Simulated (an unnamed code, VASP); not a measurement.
# BiTeBr: VASP beside the unnamed code, part 2 of 2

Aim: how closely do two programs agree when they are given the same cell, functional and k mesh? The cell is taken from a series of VASP runs on this material, whose earlier steps may have relaxed, scaled or displaced it; both programs get it as it stands.

VASP 6.6.1 and the unnamed code.

So far. Step 4 (Comparison): The walks stopped with 0.00 GPa left in the unnamed code and 0.00 GPa in VASP; each walk ends within a tolerance, so the volume difference is uncertain by about these residues over the bulk modulus, most in soft cells.

### 5. VASP: relaxation of cell and atoms, PBE

Level of this step: PBE; plane waves and PAW (Bi_d, Te, Br) (VASP).

The relaxed volume is the usual yardstick between codes: its relative difference is about their pressure difference at one cell divided by the bulk modulus. The cell compared in this pair holds 117.18 Å³, against 103.14 Å³ for the pair before.

File INCAR:

```
SYSTEM = BiTeBr
PREC = Accurate
ENCUT = 450
EDIFF = 1E-07
NELM = 100
ISMEAR = 0
SIGMA = 0.03
LREAL = .FALSE.
ALGO = Normal
GGA = PE
NBANDS = 20
LORBIT = 11
LWAVE = .FALSE.
LCHARG = .FALSE.
KPAR = 4
IBRION = 2
NSW = 50
ISIF = 3
EDIFFG = -0.002
```

File POSCAR:

```
BiTeBr
1.0
    4.3462542877      0.0000000000      0.0000000000
   -2.1731271439      3.7639666244      0.0000000000
    0.0000000000      0.0000000000      7.1629196591
Bi Te Br
1 1 1
Direct
    0.0000000000      0.0000000000      0.0050421292
    0.3333333333      0.6666666667      0.2484598846
    0.6666666667      0.3333333333      0.7464979862
```

File KPOINTS:

```
Automatic mesh
0
Gamma
8 8 6
0 0 0
```

The projector-augmented-wave data sets are Bi_d, Te and Br (PBE family, release 64).

The run is started by

```console
> mpirun -np 4 vasp_std
```

Numbers of over 12 decimals in the logs are rounded to 6 here.

Log:

```text
[banner, memory and clock lines left out]
running    4 mpi-ranks, on    1 nodes
[...]
LDA part: xc-table for (Slater+PW92), standard interpolation
 POSCAR, INCAR and KPOINTS ok, starting setup
[...]
entering main loop
       N       E                     dE             d eps       ncg     rms          rms(c)
DAV:   1     0.214346812907E+03    0.21435E+03   -0.11693E+04  2000   0.114E+03
DAV:   2     0.913979724934E+01   -0.20521E+03   -0.19839E+03  2324   0.295E+02
DAV:   3    -0.997872328835E+01   -0.19119E+02   -0.18873E+02  2472   0.103E+02
DAV:   4    -0.105158598930E+02   -0.53714E+00   -0.53663E+00  2368   0.205E+01
[...]
DAV:  13    -0.101930639796E+02   -0.57126E-06   -0.27780E-06  2248   0.128E-02    0.179E-03
DAV:  14    -0.101930641259E+02   -0.14629E-06   -0.26885E-07  2376   0.317E-03    0.136E-03
DAV:  15    -0.101930641438E+02   -0.17925E-07   -0.27142E-08  1496   0.132E-03
   1 F= -.10193064E+02 E0= -.10193064E+02  d E =-.101931E+02
[... from here on, the cycles between the ionic steps are left out ...]
   2 F= -.10193067E+02 E0= -.10193067E+02  d E =-.272817E-05
   3 F= -.10193067E+02 E0= -.10193067E+02  d E =-.321791E-05
   4 F= -.10193069E+02 E0= -.10193069E+02  d E =-.197821E-05
   9 F= -.10193090E+02 E0= -.10193090E+02  d E =-.304380E-05
  10 F= -.10193098E+02 E0= -.10193098E+02  d E =-.111550E-04
  11 F= -.10193110E+02 E0= -.10193110E+02  d E =-.227502E-04
  12 F= -.10193163E+02 E0= -.10193163E+02  d E =-.760355E-04
  13 F= -.10193171E+02 E0= -.10193171E+02  d E =-.794137E-05
  14 F= -.10193174E+02 E0= -.10193174E+02  d E =-.108433E-04
  15 F= -.10193175E+02 E0= -.10193175E+02  d E =-.122441E-04
  16 F= -.10193182E+02 E0= -.10193182E+02  d E =-.695325E-05
  17 F= -.10193183E+02 E0= -.10193183E+02  d E =-.737316E-05
  18 F= -.10193182E+02 E0= -.10193182E+02  d E =0.141137E-06
  19 F= -.10193183E+02 E0= -.10193183E+02  d E =-.541444E-06
[...]
reached required accuracy - stopping structural energy minimisation
```

OUTCAR, selected parts (step 5):

```text
  Total        0.0032295      0.0032295     -0.0003121     -0.0000000     -0.0000000      0.0000000
  in kB        0.0438347      0.0438347     -0.0042368     -0.0000000     -0.0000000      0.0000000
  external PRESSURE =       0.0278109 kB  Pullay stress =       0.0000000 kB

 POSITION                                       TOTAL-FORCE (eV/Angst)
 -----------------------------------------------------------------------------------
      0.00000     -0.00000      0.03570        -0.000000      0.000000     -0.001268
     -0.00000      2.50900      1.77970         0.000000     -0.000000      0.001433
      2.17286      1.25450      5.40178        -0.000000      0.000000     -0.000166
 -----------------------------------------------------------------------------------
    total drift:                                0.000000     -0.000000     -0.000067

  FREE ENERGIE OF THE ION-ELECTRON SYSTEM (eV)
  ---------------------------------------------------
  free  energy   TOTEN  =       -10.1931830635 eV

  energy  without entropy=      -10.1931830635  energy(sigma->0) =      -10.19318306

[... 2 parts as in an earlier step ...]

[... 2 further parts left out ...]
[key lines of the parts left out:]
E-fermi :   2.4806
```

### 6. The unnamed code: relaxation of cell and atoms, PBE

The same cell, functional, mesh and smearing now go to the unnamed code, which takes its cutoff from its data sets.

The cell is taken from a series of VASP runs on this material, whose earlier steps may have relaxed, scaled or displaced it; both programs get it as it stands.

File input.yaml:

```yaml
crystal:
  lattice:
    - [4.3462542877, 0.0, 0.0]
    - [-2.1731271439, 3.7639666244, 0.0]
    - [0.0, 0.0, 7.1629196591]
  atoms:
    - { symbol: Bi, position: [0.0, 0.0, 0.0050421292] }
    - { symbol: Te, position: [0.3333333333, 0.6666666667, 0.2484598846] }
    - { symbol: Br, position: [0.6666666667, 0.3333333333, 0.7464979862] }
hamiltonian:
  xc: pbe
  pseudopotentials: { kind: paw }
kpoints:
  mp_grid: { grid: [8, 8, 6] }
scf:
  occupations: { method: gaussian, width: 0.03 }
relax:
  f_tol: 0.01
  max_steps: 60
  cell: { stress_tol: 0.05 }
output:
  forces: true
  stress: true
  write_density: true
  write_potential: true
  elf: true
  volumetric_format: npy
```

The run is started by

```console
> dft run input.yaml --threads 4 --pin off --max-ram 9216MiB --backend cpu --events-out ev --progress --plain --runs-dir out
```

Log:

```text
[...]
Crystal: 3 atoms, lattice volume = 117.179 Å³
Basis set: ecut = 420 eV, 2297 PW (Γ), exchange–correlation on 60×60×96 points (8 copies of the dense FFT grid, shifted against one another)
Bands: 23, of which v1, the nominal top of the filled ones, is band 19 counted from 1 (18 counted from 0)
Symmetry: 6 space group operations
[...]
k-points: 50 of 384 (time reversal used)
[...]
--- Relaxed structure (3 steps of the walk, 3 accepted, 1 SCFs on fresh bases) ---
[...]
cell:  # Å, volume = 117.4479 Å³
    - [4.348013, 2.8879148556466577e-11, 7.084145604508461e-19]
    - [-2.174006, 3.765489, -1.2291763039496884e-19]
    - [1.1675148866073084e-18, 4.401498060567943e-19, 7.173531]
  atoms:
    - { symbol: Bi, position: [0, 0, 0.00516506] }
    - { symbol: Te, position: [0.333333, 0.666667, 0.247715] }
    - { symbol: Br, position: [0.666667, 0.333333, 0.747120] }
[key lines of the parts left out:]
SCF converged after 6 iterations
Free energy (F): -22161.214161 eV
Fermi energy:    5.370442 eV
P = ⅓ Tr σ = 0.0138 GPa (0.138 kbar)
```

Wall time 12 s (4 threads of Arm Neoverse V2, shared host); peak memory 0.47 GiB; 44 s of CPU time.

### 7. Side by side

Compared:

```csv
quantity,unnamed code,VASP,difference
volume (Å³),117.45,118.04,-0.50 %
"edge a after relaxation, in the typed setting (Å)",4.348,4.346,+0.05 %
"edge c after relaxation, in the typed setting (Å)",7.173,7.217,-0.61 %
```

The walks stopped with 0.01 GPa left in the unnamed code and 0.00 GPa in VASP; each walk ends within a tolerance, so the volume difference is uncertain by about these residues over the bulk modulus, most in soft cells.

### 8. Results

```yaml
difference_in_edge_c_after_relaxation_in_the_typed_setting_relaxation_of_cell_and_atoms_pbesol: -0.063 %
difference_in_edge_c_after_relaxation_in_the_typed_setting_relaxation_of_cell_and_atoms_pbe: -0.61 %
```

**Reading.** The difference in edge c after relaxation, in the typed setting is -0.61 % (relaxation of cell and atoms, PBE), within the 1.2 % picked in this series as the mark of a large difference, as far as the stopping tolerances let one tell. How closely two codes agree says nothing of how well the functional describes the real material.

[Lines on the potential files, build, host, timing and source positions are cut from VASP's logs without a mark.]

[Logs are printed without paths, hosts, clocks, repeated set-up lines and the standing remarks that a program may print on its own settings, such as how far it seeks lower states.]

[Hosts, paths, dates, database ids (printed as entryN), source tags and the programs' standing remarks are cut or masked in the printed files.]
